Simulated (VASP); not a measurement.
# TlCl (Fm-3m): band edges, masses and strain, part 2 of 3

Aim: the gap of TlCl, the masses at its band edges and their response to strain. The start is a computed cell from the Materials Project.

VASP 6.6.1, plane waves and PAW; the level of theory is named at each step.

So far, least gap on mesh and path (eV): step 3 (bands on a dense mesh, LDA) 2.14; step 5 (bands with spin-orbit coupling, LDA, spin-orbit coupling) 1.99; step 8 (bands on the mesh of the strain series, LDA) 2.14.

### 9. Strained cell, atoms relaxed, strain hydrostatic -0.5 %

Strain can move atoms inside the cell where symmetry leaves them free, so a relaxation comes before the gap is read.

Contents of INCAR:

```
SYSTEM = TlCl
PREC = Accurate
ENCUT = 400
EDIFF = 1E-06
NELM = 100
ISMEAR = 0
SIGMA = 0.02
LREAL = .FALSE.
ALGO = Normal
GGA = CA
NBANDS = 16
LORBIT = 11
LWAVE = .FALSE.
LCHARG = .FALSE.
KPAR = 4
IBRION = 2
NSW = 30
ISIF = 2
EDIFFG = -0.003
```

Contents of POSCAR:

```
TlCl
1.0
    0.0000000000      3.2034532450      3.2034532450
    3.2034532450      0.0000000000      3.2034532450
    3.2034532450      3.2034532450      0.0000000000
Tl Cl
1 1
Direct
    0.0000000000      0.0000000000      0.0000000000
    0.5000000000      0.5000000000      0.5000000000
```

Contents of KPOINTS:

```
Automatic mesh
0
Gamma
8 8 8
0 0 0
```

PAW data sets: Tl_d and Cl (LDA family, release 64).

Launch:

```sh
> mpirun -np 4 vasp_std
```

Wall time 5.6 s (4 MPI ranks of Intel Xeon 6975P-C (Granite Rapids), shared host); peak memory 0.59 GiB; 18 s of CPU time.

The forces vanish from the start, and no atom moves.

Numbers from this step:

| Quantity | Value |
| --- | --- |
| bands | 16 |
| free energy (TOTEN) | -6.909 eV |
| Fermi energy | 1.647 eV |
| pressure | -2.324 GPa |
| gap on the k-mesh | 2.091 eV |
| least direct gap on the k-mesh | 2.091 eV |

### 10. Bands of the strained cell, strain hydrostatic -0.5 %

The gap is read at the strained, relaxed geometry.

Edit INCAR of step 9 so:

```diff
@@ -10,3 +10,3 @@
 GGA = CA
-NBANDS = 16
+NBANDS = 22
 LORBIT = 11
@@ -15,5 +15,2 @@
 KPAR = 4
-IBRION = 2
-NSW = 30
 ISIF = 2
-EDIFFG = -0.003
```

POSCAR is that of step 9.

KPOINTS is that of step 9.

Contents of KPOINTS_OPT:

```
Line mode
16
Line-mode
Reciprocal
  0.00000000   0.00000000   0.00000000 GAMMA
  0.50000000   0.00000000   0.50000000 X

  0.50000000   0.00000000   0.50000000 X
  0.50000000   0.25000000   0.75000000 W

  0.50000000   0.25000000   0.75000000 W
  0.37500000   0.37500000   0.75000000 K

  0.37500000   0.37500000   0.75000000 K
  0.00000000   0.00000000   0.00000000 GAMMA

  0.00000000   0.00000000   0.00000000 GAMMA
  0.50000000   0.50000000   0.50000000 L

  0.50000000   0.50000000   0.50000000 L
  0.62500000   0.25000000   0.62500000 U

  0.62500000   0.25000000   0.62500000 U
  0.50000000   0.25000000   0.75000000 W

  0.50000000   0.25000000   0.75000000 W
  0.50000000   0.50000000   0.50000000 L

  0.50000000   0.50000000   0.50000000 L
  0.37500000   0.37500000   0.75000000 K

  0.62500000   0.25000000   0.62500000 U
  0.50000000   0.00000000   0.50000000 X
```

Launch:

```sh
> mpirun -np 4 vasp_std
```

Elapsed: 25 s, on 4 MPI ranks; peak memory 0.72 GiB.

Numbers from this step:

```
bands                             : 22
Fermi energy                      : 1.637 eV
pressure                          : -2.321 GPa
least gap on mesh and path        : 2.091 eV
least direct gap on mesh and path : 2.091 eV
```

The electronic bands at the labelled points (eV, zero at the valence-band top; v1 is the highest filled band, c1 the lowest empty one):

```tsv
point	v4	v3	v2	v1	c1	c2	c3	c4
Γ	-4.17	-1.91	-1.91	-1.91	6.77	6.77	6.77	8.69
0.53 of the way	-4.57	-2.17	-2.17	-1.20	3.76	6.01	6.01	6.82
X	-3.66	-3.23	-2.40	-2.40	4.81	6.08	6.08	6.15
0.47 of the way	-4.03	-3.12	-2.51	-1.72	4.79	5.19	5.25	7.49
W	-4.30	-2.82	-2.82	-0.96	4.17	4.83	4.83	9.58
0.47 of the way	-4.34	-2.94	-2.51	-1.12	4.16	4.78	5.08	8.58
K	-4.39	-3.00	-2.15	-1.42	4.14	4.77	5.40	7.94
0.47 of the way	-4.84	-2.28	-1.71	-0.61	3.26	4.93	5.20	9.52
Γ	-4.17	-1.91	-1.91	-1.91	6.77	6.77	6.77	8.69
0.47 of the way	-4.73	-1.83	-1.83	-1.09	4.12	5.51	5.51	8.34
L	-5.20	-1.73	-1.73	0.00	2.09	4.55	4.55	9.08
0.47 of the way	-4.98	-2.22	-1.87	-0.53	2.78	4.71	4.81	9.28
U	-4.39	-3.00	-2.15	-1.42	4.14	4.77	5.40	7.94
0.47 of the way	-4.35	-2.96	-2.45	-1.17	4.16	4.78	5.13	8.45
W	-4.30	-2.82	-2.82	-0.96	4.17	4.83	4.83	9.58
0.53 of the way	-4.91	-2.29	-2.00	-0.60	2.94	4.75	4.86	9.52
L	-5.20	-1.73	-1.73	0.00	2.09	4.55	4.55	9.08
0.47 of the way	-4.98	-2.22	-1.87	-0.53	2.78	4.71	4.81	9.28
K	-4.39	-3.00	-2.15	-1.42	4.14	4.77	5.40	7.94
jump to U	-4.39	-3.00	-2.15	-1.42	4.14	4.77	5.40	7.94
0.47 of the way	-3.97	-3.16	-2.32	-2.02	4.79	5.10	5.84	7.01
X	-3.66	-3.23	-2.40	-2.40	4.81	6.08	6.08	6.15
```

Of the projections kept (Tl, Cl), the largest for each band there; the rest of the weight can lie on other orbitals:

```tsv
point	v4	v3	v2	v1	c1	c2	c3	c4
Γ	Tl 0.88	Cl 0.98	Cl 0.98	Cl 0.98	Tl 0.91	Tl 0.91	Tl 0.91	Tl 1.00
X	Tl 0.99	Cl 0.89	Cl 0.94	Cl 0.94	Cl 0.61	Tl 0.69	Tl 0.69	Tl 1.00
W	Tl 0.81	Cl 0.91	Cl 0.91	Cl 0.73	Tl 0.92	Cl 0.53	Cl 0.53	Tl 0.92
K	Tl 0.78	Cl 0.90	Cl 0.94	Cl 0.65	Tl 0.63	Cl 0.57	Tl 0.78	Tl 0.92
Γ	Tl 0.88	Cl 0.98	Cl 0.98	Cl 0.98	Tl 0.91	Tl 0.91	Tl 0.91	Tl 1.00
L	Tl 0.72	Cl 0.96	Cl 0.96	Cl 0.62	Tl 0.81	Tl 1.00	Tl 1.00	Tl 0.54
```

The path shows a direct gap of 2.09 eV (valence top at L, conduction bottom at L).

### 11. Strained cell, atoms relaxed, strain hydrostatic 0.5 %

Edit INCAR of step 10 so:

```diff
@@ -10,3 +10,3 @@
 GGA = CA
-NBANDS = 22
+NBANDS = 16
 LORBIT = 11
@@ -15,2 +15,5 @@
 KPAR = 4
+IBRION = 2
+NSW = 30
 ISIF = 2
+EDIFFG = -0.003
```

Contents of POSCAR:

```
TlCl
1.0
    0.0000000000      3.2356487550      3.2356487550
    3.2356487550      0.0000000000      3.2356487550
    3.2356487550      3.2356487550      0.0000000000
Tl Cl
1 1
Direct
    0.0000000000      0.0000000000      0.0000000000
    0.5000000000      0.5000000000      0.5000000000
```

KPOINTS is that of step 10.

Launch:

```sh
> mpirun -np 4 vasp_std
```

Run time: 6 s. Hardware: 4 MPI ranks; peak memory 0.57 GiB; 19 s of CPU time.

The forces vanish from the start, and no atom moves.

### 12. Bands of the strained cell, strain hydrostatic 0.5 %

Edit INCAR of step 11 so:

```diff
@@ -10,3 +10,3 @@
 GGA = CA
-NBANDS = 16
+NBANDS = 22
 LORBIT = 11
@@ -15,5 +15,2 @@
 KPAR = 4
-IBRION = 2
-NSW = 30
 ISIF = 2
-EDIFFG = -0.003
```

POSCAR is that of step 11.

KPOINTS is that of step 11.

KPOINTS_OPT is that of step 10.

Launch:

```sh
> mpirun -np 4 vasp_std
```

The job ended after 27 s (4 MPI ranks; peak memory 0.65 GiB; 1.7 min of CPU time).

The electronic bands at the labelled points (eV, zero at the valence-band top; v1 is the highest filled band, c1 the lowest empty one):

```tsv
point	v4	v3	v2	v1	c1	c2	c3	c4
Γ	-4.10	-1.75	-1.75	-1.75	6.70	6.70	6.70	8.75
0.47 of the way	-4.45	-1.95	-1.95	-1.01	3.88	6.03	6.03	7.11
X	-3.60	-3.01	-2.22	-2.22	4.80	6.03	6.03	6.26
0.53 of the way	-3.98	-2.88	-2.35	-1.47	4.78	4.99	5.19	7.74
W	-4.18	-2.62	-2.62	-0.89	4.21	4.84	4.84	9.58
0.53 of the way	-4.22	-2.75	-2.27	-1.09	4.19	4.79	5.14	8.47
K	-4.25	-2.79	-1.98	-1.32	4.17	4.77	5.39	7.98
0.47 of the way	-4.69	-2.10	-1.57	-0.56	3.32	4.97	5.23	9.49
Γ	-4.10	-1.75	-1.75	-1.75	6.70	6.70	6.70	8.75
0.47 of the way	-4.59	-1.69	-1.69	-1.01	4.14	5.52	5.52	8.37
L	-5.02	-1.59	-1.59	0.00	2.19	4.60	4.60	9.05
0.47 of the way	-4.81	-2.05	-1.72	-0.49	2.85	4.74	4.85	9.27
U	-4.25	-2.79	-1.98	-1.32	4.17	4.77	5.39	7.98
0.47 of the way	-4.22	-2.75	-2.27	-1.09	4.19	4.79	5.14	8.47
W	-4.18	-2.62	-2.62	-0.89	4.21	4.84	4.84	9.58
0.53 of the way	-4.75	-2.12	-1.85	-0.56	3.01	4.77	4.89	9.51
L	-5.02	-1.59	-1.59	0.00	2.19	4.60	4.60	9.05
0.47 of the way	-4.81	-2.05	-1.72	-0.49	2.85	4.74	4.85	9.27
K	-4.25	-2.79	-1.98	-1.32	4.17	4.77	5.39	7.98
jump to U	-4.25	-2.79	-1.98	-1.32	4.17	4.77	5.39	7.98
0.47 of the way	-3.87	-2.94	-2.15	-1.88	4.79	5.11	5.81	7.06
X	-3.60	-3.01	-2.22	-2.22	4.80	6.03	6.03	6.26
```

Of the projections kept (Tl, Cl), the largest for each band there; the rest of the weight can lie on other orbitals:

```tsv
point	v4	v3	v2	v1	c1	c2	c3	c4
Γ	Tl 0.89	Cl 0.98	Cl 0.98	Cl 0.98	Tl 0.91	Tl 0.91	Tl 0.91	Tl 1.00
X	Tl 0.99	Cl 0.89	Cl 0.94	Cl 0.94	Cl 0.60	Tl 0.69	Tl 0.69	Tl 1.00
W	Tl 0.83	Cl 0.91	Cl 0.91	Cl 0.75	Tl 0.92	Cl 0.52	Cl 0.52	Tl 0.93
K	Tl 0.80	Cl 0.90	Cl 0.95	Cl 0.67	Tl 0.64	Cl 0.56	Tl 0.78	Tl 0.92
Γ	Tl 0.89	Cl 0.98	Cl 0.98	Cl 0.98	Tl 0.91	Tl 0.91	Tl 0.91	Tl 1.00
L	Tl 0.74	Cl 0.97	Cl 0.97	Cl 0.63	Tl 0.82	Tl 1.00	Tl 1.00	Tl 0.53
```

The path shows a direct gap of 2.19 eV (valence top at L, conduction bottom at L).

### 13. Strained cell, atoms relaxed, strain along x -0.5 %

Edit INCAR of step 12 so:

```diff
@@ -10,3 +10,3 @@
 GGA = CA
-NBANDS = 22
+NBANDS = 16
 LORBIT = 11
@@ -15,2 +15,5 @@
 KPAR = 4
+IBRION = 2
+NSW = 30
 ISIF = 2
+EDIFFG = -0.003
```

Contents of POSCAR:

```
TlCl
1.0
    0.0000000000      3.2195510000      3.2195510000
    3.2034532450      0.0000000000      3.2195510000
    3.2034532450      3.2195510000      0.0000000000
Tl Cl
1 1
Direct
    0.0000000000      0.0000000000      0.0000000000
    0.5000000000      0.5000000000      0.5000000000
```

KPOINTS is that of step 12.

Launch:

```sh
> mpirun -np 4 vasp_std
```

The job ended after 11 s (4 MPI ranks; peak memory 0.64 GiB).

The run keeps the 16 symmetry operations of its start, so it cannot find a distortion of lower symmetry.

The forces vanish from the start, and no atom moves.

### 14. Bands of the strained cell, strain along x -0.5 %

Edit INCAR of step 13 so:

```diff
@@ -10,3 +10,3 @@
 GGA = CA
-NBANDS = 16
+NBANDS = 22
 LORBIT = 11
@@ -15,5 +15,2 @@
 KPAR = 4
-IBRION = 2
-NSW = 30
 ISIF = 2
-EDIFFG = -0.003
```

POSCAR is that of step 13.

KPOINTS is that of step 13.

Contents of KPOINTS_OPT:

```
Line mode
16
Line-mode
Reciprocal
  0.00000000   0.00000000   0.00000000 GAMMA
  0.50000000   0.00000000   0.50000000 X

  0.50000000   0.00000000   0.50000000 X
  0.75251888   0.25251888   0.50000000 Y

  0.75251888   0.25251888   0.50000000 Y
  0.75251888   0.37625944   0.37625944 S

  0.75251888   0.37625944   0.37625944 S
  0.00000000   0.00000000   0.00000000 GAMMA

  0.00000000   0.00000000   0.00000000 GAMMA
  0.00000000  -0.50000000  -0.50000000 Z

  0.00000000  -0.50000000  -0.50000000 Z
  0.24748112  -0.37625944  -0.37625944 S1

  0.24748112  -0.37625944  -0.37625944 S1
  0.50000000   0.00000000   0.00000000 N

  0.50000000   0.00000000   0.00000000 N
  0.50000000  -0.25000000   0.25000000 P

  0.50000000  -0.25000000   0.25000000 P
  0.24748112  -0.50000000  -0.25251888 Y1

  0.24748112  -0.50000000  -0.25251888 Y1
  0.00000000  -0.50000000  -0.50000000 Z

  0.50000000   0.00000000   0.50000000 X
  0.50000000  -0.25000000   0.25000000 P
```

Launch:

```sh
> mpirun -np 4 vasp_std
```

Elapsed: 30 s, on 4 MPI ranks; peak memory 0.83 GiB.

Electronic bands along the path, in eV, zero at the valence-band top; v1 is the highest filled band, c1 the lowest empty one:

```tsv
point	v4	v3	v2	v1	c1	c2	c3	c4
Γ	-4.15	-1.87	-1.85	-1.85	6.73	6.73	6.79	8.71
0.53 of the way	-4.51	-2.13	-2.10	-1.18	3.77	5.99	6.04	6.86
X	-3.64	-3.15	-2.35	-2.33	4.79	6.04	6.10	6.20
0.47 of the way	-3.99	-3.05	-2.46	-1.67	4.77	5.16	5.28	7.53
Y	-4.25	-2.77	-2.75	-0.95	4.18	4.83	4.87	9.51
0.47 of the way	-4.29	-2.89	-2.45	-1.12	4.18	4.82	5.07	8.53
S	-4.33	-2.94	-2.10	-1.41	4.16	4.80	5.39	7.91
0.47 of the way	-4.78	-2.23	-1.67	-0.60	3.27	4.93	5.24	9.52
Γ	-4.15	-1.87	-1.85	-1.85	6.73	6.73	6.79	8.71
0.47 of the way	-4.54	-2.06	-2.06	-1.04	3.87	6.02	6.02	7.05
Z	-3.64	-3.16	-2.34	-2.34	4.84	6.04	6.04	6.18
0.47 of the way	-3.87	-3.11	-2.28	-2.05	4.83	5.23	5.87	6.89
S1	-4.33	-2.94	-2.10	-1.41	4.16	4.80	5.39	7.91
0.53 of the way	-4.92	-2.17	-1.82	-0.53	2.81	4.75	4.82	9.25
N	-5.14	-1.69	-1.68	0.00	2.13	4.55	4.58	9.07
0.53 of the way	-4.78	-2.33	-2.06	-0.67	3.16	4.77	4.92	9.59
P	-4.27	-2.74	-2.74	-0.92	4.20	4.82	4.82	9.61
0.53 of the way	-4.35	-2.92	-2.10	-1.37	4.14	4.76	5.39	7.99
Y1	-4.25	-2.77	-2.75	-0.95	4.18	4.83	4.87	9.51
0.47 of the way	-4.04	-3.03	-2.48	-1.56	4.82	5.00	5.16	7.69
Z	-3.64	-3.16	-2.34	-2.34	4.84	6.04	6.04	6.18
jump to X	-3.64	-3.15	-2.35	-2.33	4.79	6.04	6.10	6.20
0.47 of the way	-4.00	-3.05	-2.43	-1.67	4.77	5.21	5.24	7.51
P	-4.27	-2.74	-2.74	-0.92	4.20	4.82	4.82	9.61
```

Of the projections kept (Tl, Cl), the largest for each band there; the rest of the weight can lie on other orbitals:

```tsv
point	v4	v3	v2	v1	c1	c2	c3	c4
Γ	Tl 0.88	Cl 0.97	Cl 0.98	Cl 0.98	Tl 0.91	Tl 0.91	Tl 0.91	Tl 1.00
X	Tl 0.99	Cl 0.89	Cl 0.94	Cl 0.94	Cl 0.60	Tl 0.69	Tl 0.68	Tl 1.00
Y	Tl 0.82	Cl 0.91	Cl 0.91	Cl 0.74	Tl 0.92	Cl 0.52	Cl 0.53	Tl 0.92
S	Tl 0.79	Cl 0.90	Cl 0.95	Cl 0.66	Tl 0.64	Cl 0.57	Tl 0.78	Tl 0.93
Γ	Tl 0.88	Cl 0.97	Cl 0.98	Cl 0.98	Tl 0.91	Tl 0.91	Tl 0.91	Tl 1.00
Z	Tl 0.99	Cl 0.89	Cl 0.94	Cl 0.94	Cl 0.61	Tl 0.69	Tl 0.69	Tl 1.00
```

On this path the gap is direct, 2.13 eV, with the valence top at N and the conduction bottom at N.

### 15. Strained cell, atoms relaxed, strain along x 0.5 %

Edit INCAR of step 14 so:

```diff
@@ -10,3 +10,3 @@
 GGA = CA
-NBANDS = 22
+NBANDS = 16
 LORBIT = 11
@@ -15,2 +15,5 @@
 KPAR = 4
+IBRION = 2
+NSW = 30
 ISIF = 2
+EDIFFG = -0.003
```

Contents of POSCAR:

```
TlCl
1.0
    0.0000000000      3.2195510000      3.2195510000
    3.2356487550      0.0000000000      3.2195510000
    3.2356487550      3.2195510000      0.0000000000
Tl Cl
1 1
Direct
    0.0000000000      0.0000000000      0.0000000000
    0.5000000000      0.5000000000      0.5000000000
```

KPOINTS is that of step 14.

Launch:

```sh
> mpirun -np 4 vasp_std
```

Elapsed: 10 s, on 4 MPI ranks; peak memory 0.65 GiB.

The forces vanish from the start, and no atom moves.

### 16. Bands of the strained cell, strain along x 0.5 %

Edit INCAR of step 15 so:

```diff
@@ -10,3 +10,3 @@
 GGA = CA
-NBANDS = 16
+NBANDS = 22
 LORBIT = 11
@@ -15,5 +15,2 @@
 KPAR = 4
-IBRION = 2
-NSW = 30
 ISIF = 2
-EDIFFG = -0.003
```

POSCAR is that of step 15.

KPOINTS is that of step 15.

Contents of KPOINTS_OPT:

```
Line mode
16
Line-mode
Reciprocal
  0.00000000   0.00000000   0.00000000 GAMMA
 -0.50000000  -0.50000000   0.00000000 X

 -0.50000000  -0.50000000   0.00000000 X
 -0.74751863  -0.50000000  -0.24751863 Y

 -0.74751863  -0.50000000  -0.24751863 Y
 -0.74751863  -0.37375931  -0.37375931 S

 -0.74751863  -0.37375931  -0.37375931 S
  0.00000000   0.00000000   0.00000000 GAMMA

  0.00000000   0.00000000   0.00000000 GAMMA
  0.00000000   0.50000000   0.50000000 Z

  0.00000000   0.50000000   0.50000000 Z
 -0.25248137   0.37375931   0.37375931 S1

 -0.25248137   0.37375931   0.37375931 S1
 -0.50000000   0.00000000   0.00000000 N

 -0.50000000   0.00000000   0.00000000 N
 -0.50000000  -0.25000000   0.25000000 P

 -0.50000000  -0.25000000   0.25000000 P
 -0.25248137   0.24751863   0.50000000 Y1

 -0.25248137   0.24751863   0.50000000 Y1
  0.00000000   0.50000000   0.50000000 Z

 -0.50000000  -0.50000000   0.00000000 X
 -0.50000000  -0.25000000   0.25000000 P
```

Launch:

```sh
> mpirun -np 4 vasp_std
```

The job ended after 31 s (4 MPI ranks; peak memory 0.86 GiB; 2 min of CPU time).

[end of part 2 of 3]

[Lines on the potential files, build, host, timing and source positions are cut from VASP's logs without a mark.]

[Logs are printed without paths, hosts, clocks, repeated set-up lines and the standing remarks that a program may print on its own settings, such as how far it seeks lower states.]

[Hosts, paths, dates, database ids (printed as entryN), source tags and the programs' standing remarks are cut or masked in the printed files.]

[In band tables of VASP the shares of atoms and orbitals are scaled to a sum of 1 inside the atoms' spheres.]

[Gaps and slopes under strain along one axis are those of the sampled path and mesh points; where strain splits equal valleys, another of them can be the edge.]
